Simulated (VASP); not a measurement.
# Gap, carriers and strain in CSO (Cm), part 6 of 11

Wanted: where the band edges of CSO lie, how heavy the carriers are and how strain moves the gap. The start is a computed cell from the Materials Project.

VASP 6.6.1, plane waves and PAW; the level of theory is named at each step.

So far, least gap on mesh and path (eV): step 3 (bands on a dense mesh, PBEsol) 4.90; step 5 (bands with spin-orbit coupling, PBEsol, spin-orbit coupling) 4.91; step 8 (bands on the mesh of the strain series, PBEsol) 4.90.

## 9. Strained cell, atoms relaxed, strain hydrostatic -0.5 %

Level of this step: PBEsol; plane waves and PAW (C, S, O) (VASP).

Strain can move atoms inside the cell where symmetry leaves them free, so a relaxation comes before the gap is read.

INCAR reads:

```
SYSTEM = CSO
PREC = Accurate
ENCUT = 520
EDIFF = 1E-06
NELM = 100
ISMEAR = 0
SIGMA = 0.02
LREAL = .FALSE.
ALGO = Normal
GGA = PS
NBANDS = 14
LORBIT = 11
LWAVE = .FALSE.
LCHARG = .FALSE.
KPAR = 4
IBRION = 2
NSW = 30
ISIF = 2
EDIFFG = -0.003
```

POSCAR reads:

```
CSO
1.0
    2.5877124200     -3.6097216950      0.0000000000
    2.5877124200      3.6097216950      0.0000000000
   -0.9263350500      0.0000000000      4.1209148850
C S O
1 1 1
Direct
    0.5803402995      0.5803402995      0.2484106748
    0.3135718326      0.3135718326      0.9962053842
    0.7818988679      0.7818988679      0.4386629410
```

KPOINTS reads:

```
Automatic mesh
0
Gamma
8 8 8
0 0 0
```

The projector-augmented-wave data sets are C, S and O (PBE family, release 64).

Started as:

```console
$ mpirun -np 4 vasp_std
```

The log of the run:

```text
[... set-up lines as in an earlier step ...]
 entering main loop
       N       E                     dE             d eps       ncg     rms          rms(c)
DAV:   1     0.852261781225E+02    0.85226E+02   -0.70503E+03  4200   0.947E+02
DAV:   2    -0.143751062238E+02   -0.99601E+02   -0.93507E+02  5922   0.205E+02
DAV:   3    -0.217352614987E+02   -0.73602E+01   -0.73130E+01  4980   0.617E+01
DAV:   4    -0.218186035594E+02   -0.83342E-01   -0.83311E-01  5118   0.784E+00
DAV:   5    -0.218201082082E+02   -0.15046E-02   -0.15046E-02  5214   0.998E-01    0.165E+01
DAV:   6    -0.207458468719E+02    0.10743E+01   -0.24981E+00  4434   0.168E+01    0.823E+00
DAV:   7    -0.205935241794E+02    0.15232E+00   -0.33890E-01  5058   0.700E+00    0.533E+00
DAV:   8    -0.205724961618E+02    0.21028E-01   -0.20492E-01  4968   0.295E+00    0.848E-01
DAV:   9    -0.205676087679E+02    0.48874E-02   -0.11562E-02  5286   0.111E+00    0.450E-01
DAV:  10    -0.205677517851E+02   -0.14302E-03   -0.49830E-03  4992   0.471E-01    0.153E-01
DAV:  11    -0.205677205983E+02    0.31187E-04   -0.18635E-04  5064   0.123E-01    0.324E-02
DAV:  12    -0.205677822613E+02   -0.61663E-04   -0.41232E-05  4752   0.526E-02    0.954E-03
DAV:  13    -0.205677919132E+02   -0.96519E-05   -0.84721E-06  5310   0.205E-02    0.393E-03
DAV:  14    -0.205677922626E+02   -0.34938E-06   -0.23663E-07  3816   0.510E-03
   1 F= -.20567792E+02 E0= -.20567792E+02  d E =-.205678E+02
 curvature:   0.00 expect dE= 0.000E+00 dE for cont linesearch  0.000E+00
 trial: gam= 0.00000 g(F)=  0.281E-01 g(S)=  0.000E+00 ort = 0.000E+00 (trialstep = 0.100E+01)
 search vector abs. value=  0.281E-01
 bond charge predicted
       N       E                     dE             d eps       ncg     rms          rms(c)
DAV:   1    -0.205195710432E+02    0.48221E-01   -0.56886E+00  4200   0.197E+01    0.988E-01
DAV:   2    -0.205236834260E+02   -0.41124E-02   -0.13735E-01  5280   0.299E+00    0.434E-01
DAV:   3    -0.205213731316E+02    0.23103E-02   -0.33220E-03  5226   0.603E-01    0.230E-01
DAV:   4    -0.205210116255E+02    0.36151E-03   -0.16156E-03  5178   0.354E-01    0.888E-02
DAV:   5    -0.205210136353E+02   -0.20097E-05   -0.49491E-05  4632   0.632E-02    0.347E-02
DAV:   6    -0.205210188257E+02   -0.51904E-05   -0.12120E-05  4656   0.256E-02    0.742E-03
DAV:   7    -0.205210194931E+02   -0.66739E-06   -0.77437E-07  4128   0.820E-03
   2 F= -.20521019E+02 E0= -.20521019E+02  d E =0.467728E-01
[... from here on, the cycles between the ionic steps are left out ...]
   3 F= -.20570243E+02 E0= -.20570243E+02  d E =-.245036E-02
   4 F= -.20559837E+02 E0= -.20559837E+02  d E =0.104057E-01
   5 F= -.20571101E+02 E0= -.20571101E+02  d E =-.858559E-03
   6 F= -.20571101E+02 E0= -.20571101E+02  d E =-.858286E-03
   7 F= -.20571100E+02 E0= -.20571100E+02  d E =0.128550E-05
   8 F= -.20571101E+02 E0= -.20571101E+02  d E =-.428600E-06
   9 F= -.20571101E+02 E0= -.20571101E+02  d E =0.467785E-06
 trial-energy change:    0.000000  1 .order    0.000000   -0.000001    0.000002
 step:   0.2083(harm=  0.2083)  dis= 0.00005  next Energy=   -20.571102 (dE=-0.170E-06)
 bond charge predicted
       N       E                     dE             d eps       ncg     rms          rms(c)
DAV:   1    -0.205711014257E+02   -0.67134E-06   -0.55770E-05  4200   0.613E-02    0.434E-03
DAV:   2    -0.205711014695E+02   -0.43784E-07   -0.15390E-06  3544   0.104E-02
  10 F= -.20571101E+02 E0= -.20571101E+02  d E =-.131986E-06
 curvature:  -0.16 expect dE=-0.571E-07 dE for cont linesearch -0.712E-09
 trial: gam= 0.30467 g(F)=  0.348E-06 g(S)=  0.000E+00 ort =-0.106E-06 (trialstep = 0.525E+00)
 search vector abs. value=  0.523E-06
 reached required accuracy - stopping structural energy minimisation
```

It took 66 s on 4 MPI ranks of Intel Xeon 6975P-C (Granite Rapids), shared host; peak memory 1.2 GiB; 3.6 min of CPU time.

From OUTCAR (step 9):

```text
   ENCUT  =  520.0 eV  38.22 Ry    6.18 a.u.   8.26  8.26  7.85*2*pi/ulx,y,z

   NELECT =      16.0000    total number of electrons

 E-fermi :  -2.5928

 k-point     1 :       0.0000    0.0000    0.0000
  band No.  band energies     occupation
    ...
      4      -6.9255      2.00000
      5      -6.8524      2.00000
      6      -6.6540      2.00000
      7      -2.9041      2.00000
      8      -2.7861      2.00000
      9       2.2088      0.00000
     10       2.2609      0.00000
     11       2.8814      0.00000
     12       5.7959      0.00000
     13       8.5485      0.00000
    ...

  Total        0.0504215     -0.1125795     -0.0395114      0.0000000      0.0000000     -0.0090528
  in kB        1.0493314     -2.3429148     -0.8222804      0.0000000      0.0000000     -0.1883991
  external PRESSURE =      -0.7052879 kB  Pullay stress =       0.0000000 kB

 POSITION                                       TOTAL-FORCE (eV/Angst)
 -----------------------------------------------------------------------------------
      2.77379      0.00000      1.02411        -0.001034      0.000000      0.000561
      0.69490      0.00000      4.10052         0.000486      0.000000     -0.001883
      3.64506      0.00000      1.81202         0.000547      0.000000      0.001322
 -----------------------------------------------------------------------------------
    total drift:                                0.000063      0.000000     -0.000401

  FREE ENERGIE OF THE ION-ELECTRON SYSTEM (eV)
  ---------------------------------------------------
  free  energy   TOTEN  =       -20.5711014695 eV

  energy  without entropy=      -20.5711014695  energy(sigma->0) =      -20.57110147

[... 4 parts as in an earlier step ...]

[... 13 further parts left out ...]
```

Step by step:

```csv
step,energy less that of the first step (eV),largest force (eV/Å)
1,0.0000,0.6125
2,0.0468,2.8406
3,-0.0025,0.3464
4,0.0080,1.2111
5,-0.0033,0.0033
6,-0.0033,0.0056
7,-0.0033,0.0204
8,-0.0033,0.0043
9,-0.0033,0.0093
10,-0.0033,0.0019
```

Final coordinates:

```xyz
3
Lattice="2.5877 -3.6097 0.0000 2.5877 3.6097 0.0000 -0.9263 0.0000 4.1209" Properties=species:S:1:pos:R:3 pbc="T T T"
C     2.7738    0.0000    1.0241
S     0.6949    0.0000    4.1005
O     3.6451    0.0000    1.8120
```

This step gave:

- SCF cycles: 51
- bands: 14
- Fermi energy: -2.593 eV
- pressure: -0.07053 GPa
- conduction bottom at k: -0.125, -0.125, 0.125
- least direct gap at k: -0.125, 0, 0.125
- gap on the k-mesh: 4.896 eV
- least direct gap on the k-mesh: 4.966 eV

The relaxation ends 1.1 meV an atom lower, with a largest force of 0.0019 eV/Å.

## 10. Bands of the strained cell, strain hydrostatic -0.5 %

The gap is read at the strained, relaxed geometry.

Edit INCAR of step 9 so:

```diff
@@ -10,3 +10,3 @@
 GGA = PS
-NBANDS = 14
+NBANDS = 21
 LORBIT = 11
@@ -15,5 +15,2 @@
 KPAR = 4
-IBRION = 2
-NSW = 30
 ISIF = 2
-EDIFFG = -0.003
```

POSCAR reads:

```
CSO
1.0
    2.5877124200     -3.6097216950      0.0000000000
    2.5877124200      3.6097216950      0.0000000000
   -0.9263350500      0.0000000000      4.1209148850
C S O
1 1 1
Direct
    0.5804349488      0.5804349488      0.2485150175
    0.3123704025      0.3123704025      0.9950502658
    0.7830056487      0.7830056487      0.4397137167
```

KPOINTS is that of step 9.

KPOINTS_OPT reads:

```
Line mode
16
Line-mode
Reciprocal
  0.00000000   0.00000000   0.00000000 GAMMA
  0.37847676   0.37847676  -0.54599140 Y

  0.37847676   0.37847676  -0.54599140 Y
  0.43642187   0.43642187  -0.47724065 F

  0.43642187   0.43642187  -0.47724065 F
  0.32053166   0.32053166   0.38525784 H

  0.32053166   0.32053166   0.38525784 H
  0.00000000   0.00000000   0.50000000 Z

  0.00000000   0.00000000   0.50000000 Z
  0.50000000  -0.50000000   0.50000000 I

  0.50000000  -0.50000000   0.50000000 I
  0.56357813  -0.43642187   0.47724065 F1

  0.67946834  -0.32053166  -0.38525784 H1
  0.62152324  -0.37847676  -0.45400860 Y1

  0.62152324  -0.37847676  -0.45400860 Y1
  0.50000000  -0.50000000   0.00000000 X

  0.50000000  -0.50000000   0.00000000 X
  0.00000000   0.00000000   0.00000000 GAMMA

  0.00000000   0.00000000   0.00000000 GAMMA
  0.50000000   0.00000000  -0.50000000 N

  0.50000000   0.00000000   0.00000000 M
  0.00000000   0.00000000   0.00000000 GAMMA
```

Started as:

```console
$ mpirun -np 4 vasp_std
```

The log of the run:

```text
[... set-up lines as in an earlier step ...]
 entering main loop
       N       E                     dE             d eps       ncg     rms          rms(c)
DAV:   1     0.716918285653E+02    0.71692E+02   -0.65873E+03  6308   0.631E+02
DAV:   2    -0.162497097720E+02   -0.87942E+02   -0.82863E+02  8269   0.155E+02
DAV:   3    -0.217308771673E+02   -0.54812E+01   -0.54260E+01  7804   0.383E+01
DAV:   4    -0.217804810230E+02   -0.49604E-01   -0.49586E-01  7976   0.432E+00
DAV:   5    -0.217811209915E+02   -0.63997E-03   -0.63995E-03  7974   0.477E-01    0.162E+01
DAV:   6    -0.207501783257E+02    0.10309E+01   -0.16674E+00  7333   0.111E+01    0.823E+00
DAV:   7    -0.205980432650E+02    0.15214E+00   -0.23397E-01  7476   0.467E+00    0.518E+00
DAV:   8    -0.205734710212E+02    0.24572E-01   -0.14457E-01  7669   0.192E+00    0.933E-01
DAV:   9    -0.205709882210E+02    0.24828E-02   -0.69126E-03  7851   0.631E-01    0.431E-01
DAV:  10    -0.205710657442E+02   -0.77523E-04   -0.31120E-03  7663   0.291E-01    0.142E-01
DAV:  11    -0.205710323721E+02    0.33372E-04   -0.17124E-04  7371   0.777E-02    0.310E-02
DAV:  12    -0.205710923701E+02   -0.59998E-04   -0.34225E-05  7261   0.336E-02    0.116E-02
DAV:  13    -0.205711007903E+02   -0.84201E-05   -0.70363E-06  8020   0.139E-02    0.732E-03
DAV:  14    -0.205711013346E+02   -0.54432E-06   -0.34036E-07  6316   0.397E-03
   1 F= -.20571101E+02 E0= -.20571101E+02  d E =-.929097E-34
 Start KPOINTS_OPT (optional k-point list driver)
k-point batch [1-150\176]
       N       E                     dE             ncg
DAV:   1    -0.961830004932E+04   -0.76221E+05     6308
DAV:   2    -0.219901525594E+05   -0.12372E+05     8256
DAV:   3    -0.227805030534E+05   -0.79035E+03     7857
DAV:   4    -0.227875412791E+05   -0.70382E+01     7749
DAV:   5    -0.227876336857E+05   -0.92407E-01     7958
DAV:   6    -0.227876354739E+05   -0.17882E-02     8004
DAV:   7    -0.227876355155E+05   -0.41669E-04     7948
DAV:   8    -0.227876355164E+05   -0.89388E-06     5090
k-point batch [151-176\176]
       N       E                     dE             ncg
DAV:   1     0.542783018530E+05   -0.86685E+04     1092
DAV:   2     0.520533156430E+05   -0.22250E+04     1465
DAV:   3     0.519074096296E+05   -0.14591E+03     1347
DAV:   4     0.519060359931E+05   -0.13736E+01     1355
DAV:   5     0.519060182706E+05   -0.17723E-01     1370
DAV:   6     0.519060179369E+05   -0.33364E-03     1433
DAV:   7     0.519060179293E+05   -0.76082E-05     1356
DAV:   8     0.519060179292E+05   -0.16042E-06      901
```

Wall time 38 s (4 MPI ranks); peak memory 1.8 GiB.

Parts of OUTCAR (step 10):

```text
   NELECT =      16.0000    total number of electrons

 E-fermi :  -2.5694

 k-point     1 :       0.0000    0.0000    0.0000
  band No.  band energies     occupation
    ...
      4      -6.9256      2.00000
      5      -6.8525      2.00000
      6      -6.6542      2.00000
      7      -2.9043      2.00000
      8      -2.7862      2.00000
      9       2.2086      0.00000
     10       2.2607      0.00000
     11       2.8809      0.00000
     12       5.7956      0.00000
     13       8.5485      0.00000
    ...

  Total        0.0510708     -0.1093284     -0.0382619      0.0000000      0.0000000     -0.0110789
  in kB        1.0628457     -2.2752557     -0.7962759      0.0000000      0.0000000     -0.2305646
  external PRESSURE =      -0.6695620 kB  Pullay stress =       0.0000000 kB

 POSITION                                       TOTAL-FORCE (eV/Angst)
 -----------------------------------------------------------------------------------
      2.77379      0.00000      1.02411        -0.000689      0.000000      0.000749
      0.69490      0.00000      4.10052         0.000652      0.000000     -0.001552
      3.64506      0.00000      1.81202         0.000037      0.000000      0.000803
 -----------------------------------------------------------------------------------
    total drift:                               -0.000334      0.000000     -0.000711

  FREE ENERGIE OF THE ION-ELECTRON SYSTEM (eV)
  ---------------------------------------------------
  free  energy   TOTEN  =       -20.5711013346 eV

  energy  without entropy=      -20.5711013346  energy(sigma->0) =      -20.57110133

[... 8 parts as in an earlier step ...]

[... 9 further parts left out ...]
```

Numbers from this step:

- SCF cycles: 14
- bands: 21
- Fermi energy: -2.569 eV
- pressure: -0.06696 GPa
- least gap on mesh and path: 4.884 eV
- least direct gap on mesh and path: 4.963 eV
- conduction bottom at k: 0.07570, 0.07570, -0.1092
- least direct gap at k: 0.07570, 0.07570, -0.1092

The electronic bands at the labelled points (eV, zero at the valence-band top; v1 is the highest filled band, c1 the lowest empty one):

```
          point     v4     v3     v2     v1    c1    c2    c3    c4
              Γ  -4.12  -3.92  -0.17  -0.05  4.94  5.00  5.62  8.53
0.47 of the way  -4.24  -4.00  -0.17  -0.10  5.01  5.14  6.98  8.41
              Y  -4.41  -4.18  -0.33  -0.29  5.33  5.48  7.41  9.19
0.47 of the way  -4.42  -4.29  -0.40  -0.38  5.46  5.61  7.59  9.18
              F  -4.43  -4.37  -0.46  -0.45  5.58  5.73  7.78  9.18
0.53 of the way  -4.35  -4.12  -0.28  -0.13  5.05  5.42  7.64  9.10
              H  -4.40  -4.03  -0.20  -0.12  5.12  5.24  7.20  9.23
0.53 of the way  -4.26  -4.23  -0.22  -0.05  5.13  5.42  7.70  8.60
              Z  -4.23  -4.17  -0.50   0.00  5.22  5.67  7.97  8.56
0.47 of the way  -4.30  -4.29  -0.50  -0.21  5.41  5.76  8.13  8.66
              I  -4.44  -4.36  -0.52  -0.47  5.63  5.79  7.85  9.14
0.47 of the way  -4.43  -4.36  -0.51  -0.46  5.62  5.78  7.83  9.15
             F1  -4.43  -4.37  -0.46  -0.45  5.58  5.73  7.78  9.18
     jump to H1  -4.40  -4.03  -0.20  -0.12  5.12  5.24  7.20  9.23
0.53 of the way  -4.41  -4.08  -0.27  -0.21  5.21  5.35  7.27  9.21
             Y1  -4.41  -4.18  -0.33  -0.29  5.33  5.48  7.41  9.19
0.47 of the way  -4.33  -4.02  -0.27  -0.25  5.17  5.24  7.31  9.51
              X  -4.16  -3.96  -0.21  -0.18  4.92  5.23  7.10  9.16
0.47 of the way  -4.14  -3.93  -0.19  -0.15  4.95  5.04  6.76  8.50
              Γ  -4.12  -3.92  -0.17  -0.05  4.94  5.00  5.62  8.53
0.47 of the way  -4.22  -3.94  -0.19  -0.09  4.97  5.05  6.76  8.38
              N  -4.27  -4.03  -0.16  -0.05  5.01  5.29  7.18  8.63
      jump to M  -4.28  -4.15  -0.41   0.00  5.13  5.49  7.99  8.67
0.47 of the way  -4.21  -4.11  -0.27  -0.07  5.04  5.24  6.65  8.60
              Γ  -4.12  -3.92  -0.17  -0.05  4.94  5.00  5.62  8.53
```

Of the projections kept (C, S, O), the largest for each band there; the rest of the weight can lie on other orbitals:

| point | v4 | v3 | v2 | v1 | c1 | c2 | c3 | c4 |
| --- | --- | --- | --- | --- | --- | --- | --- | --- |
| Γ | O 0.65 | S 0.47 | S 0.72 | S 0.70 | C 0.42 | C 0.46 | S 0.66 | C 0.47 |
| Y | O 0.61 | S 0.49 | S 0.66 | S 0.64 | C 0.51 | C 0.53 | S 0.48 | S 0.40 |
| F | O 0.61 | O 0.39 | S 0.65 | S 0.66 | C 0.48 | C 0.48 | S 0.48 | C 0.58 |
| H | O 0.61 | S 0.47 | S 0.65 | S 0.63 | C 0.55 | C 0.58 | S 0.49 | S 0.54 |
| Z | O 0.45 | O 0.64 | S 0.67 | S 0.70 | C 0.47 | C 0.47 | S 0.61 | C 0.46 |
| I | O 0.61 | O 0.45 | S 0.66 | S 0.66 | C 0.48 | C 0.47 | S 0.47 | C 0.66 |

Between step 8 and this run (strain hydrostatic -0.5 %) the value for the least gap on mesh and path moves from 4.90 eV to 4.88 eV.

## 11. Strained cell, atoms relaxed, strain hydrostatic 0.5 %

Edit INCAR of step 10 so:

```diff
@@ -10,3 +10,3 @@
 GGA = PS
-NBANDS = 21
+NBANDS = 14
 LORBIT = 11
@@ -15,2 +15,5 @@
 KPAR = 4
+IBRION = 2
+NSW = 30
 ISIF = 2
+EDIFFG = -0.003
```

POSCAR reads:

```
CSO
1.0
    2.6137195800     -3.6460003050      0.0000000000
    2.6137195800      3.6460003050      0.0000000000
   -0.9356449500      0.0000000000      4.1623311150
C S O
1 1 1
Direct
    0.5803402995      0.5803402995      0.2484106748
    0.3135718326      0.3135718326      0.9962053842
    0.7818988679      0.7818988679      0.4386629410
```

KPOINTS is that of step 10.

Started as:

```console
$ mpirun -np 4 vasp_std
```

The log of the run:

```text
[... set-up lines as in an earlier step ...]
 entering main loop
       N       E                     dE             d eps       ncg     rms          rms(c)
DAV:   1     0.851573590894E+02    0.85157E+02   -0.70093E+03  4200   0.946E+02
DAV:   2    -0.142046559798E+02   -0.99362E+02   -0.93543E+02  5948   0.202E+02
DAV:   3    -0.216553649504E+02   -0.74507E+01   -0.74042E+01  5016   0.614E+01
DAV:   4    -0.217399775105E+02   -0.84613E-01   -0.84583E-01  5100   0.786E+00
[...]
DAV:  12    -0.205677873046E+02   -0.59402E-04   -0.39681E-05  4812   0.521E-02    0.110E-02
DAV:  13    -0.205677996598E+02   -0.12355E-04   -0.10965E-05  5124   0.233E-02    0.424E-03
DAV:  14    -0.205677999559E+02   -0.29608E-06   -0.23179E-07  4062   0.488E-03
   1 F= -.20567800E+02 E0= -.20567800E+02  d E =-.205678E+02
[...]
2 F= -.20516970E+02 E0= -.20516970E+02  d E =0.508302E-01
[...]
3 F= -.20570248E+02 E0= -.20570248E+02  d E =-.244833E-02
[...]
4 F= -.20559365E+02 E0= -.20559365E+02  d E =0.108834E-01
[...]
5 F= -.20571120E+02 E0= -.20571120E+02  d E =-.871997E-03
[...]
reached required accuracy - stopping structural energy minimisation
```

Run time: 52 s. Hardware: 4 MPI ranks; peak memory 1.2 GiB.

From OUTCAR (step 11):

```text
  Total        0.0037038     -0.1171558     -0.0771817      0.0000000      0.0000000     -0.0269836
  in kB        0.0748031     -2.3660945     -1.5587726      0.0000000      0.0000000     -0.5449649
  external PRESSURE =      -1.2833547 kB  Pullay stress =       0.0000000 kB

 POSITION                                       TOTAL-FORCE (eV/Angst)
 -----------------------------------------------------------------------------------
      2.80080      0.00000      1.03357        -0.001915      0.000000     -0.001631
      0.71242      0.00000      4.15132         0.000881      0.000000     -0.000466
      3.67203      0.00000      1.82147         0.001034      0.000000      0.002097
 -----------------------------------------------------------------------------------
    total drift:                               -0.001460      0.000000     -0.001144

  FREE ENERGIE OF THE ION-ELECTRON SYSTEM (eV)
  ---------------------------------------------------
  free  energy   TOTEN  =       -20.5711202846 eV

  energy  without entropy=      -20.5711202846  energy(sigma->0) =      -20.57112028

[... 2 parts as in an earlier step ...]

[... 2 further parts left out ...]
[key lines of the parts left out:]
E-fermi :  -2.7748
```

The steps of the relaxation:

| step | energy less that of the first step (eV) | largest force (eV/Å) |
| --- | --- | --- |
| 1 | 0.0000 | 0.5952 |
| 2 | 0.0508 | 3.4534 |
| 3 | -0.0024 | 0.3425 |
| 4 | 0.0084 | 1.2990 |
| 5 | -0.0033 | 0.0025 |

The relaxed structure:

```cif
data_structure
_symmetry_space_group_name_H-M 'P 1'
_symmetry_Int_Tables_number 1
_cell_length_a 4.4861
_cell_length_b 4.4861
_cell_length_c 4.2662
_cell_angle_alpha 97.341
_cell_angle_beta 97.341
_cell_angle_gamma 108.729
_cell_volume 79.33
loop_
_atom_site_label
_atom_site_type_symbol
_atom_site_fract_x
_atom_site_fract_y
_atom_site_fract_z
_atom_site_occupancy
C1 C 0.58023 0.58023 0.24832 1
S2 S 0.31480 0.31480 0.99736 1
O3 O 0.78078 0.78078 0.43761 1
```

The relaxation ends 1.1 meV an atom lower, with a largest force of 0.0025 eV/Å.

(Continued in part 7 of 11.)

[Lines on the potential files, build, host, timing and source positions are cut from VASP's logs without a mark.]

[Logs are printed without paths, hosts, clocks, repeated set-up lines and the standing remarks that a program may print on its own settings, such as how far it seeks lower states.]

[Hosts, paths, dates, database ids (printed as entryN), source tags and the programs' standing remarks are cut or masked in the printed files.]

[In band tables of VASP the shares of atoms and orbitals are scaled to a sum of 1 inside the atoms' spheres.]

[Gaps and slopes under strain along one axis are those of the sampled path and mesh points; where strain splits equal valleys, another of them can be the edge.]
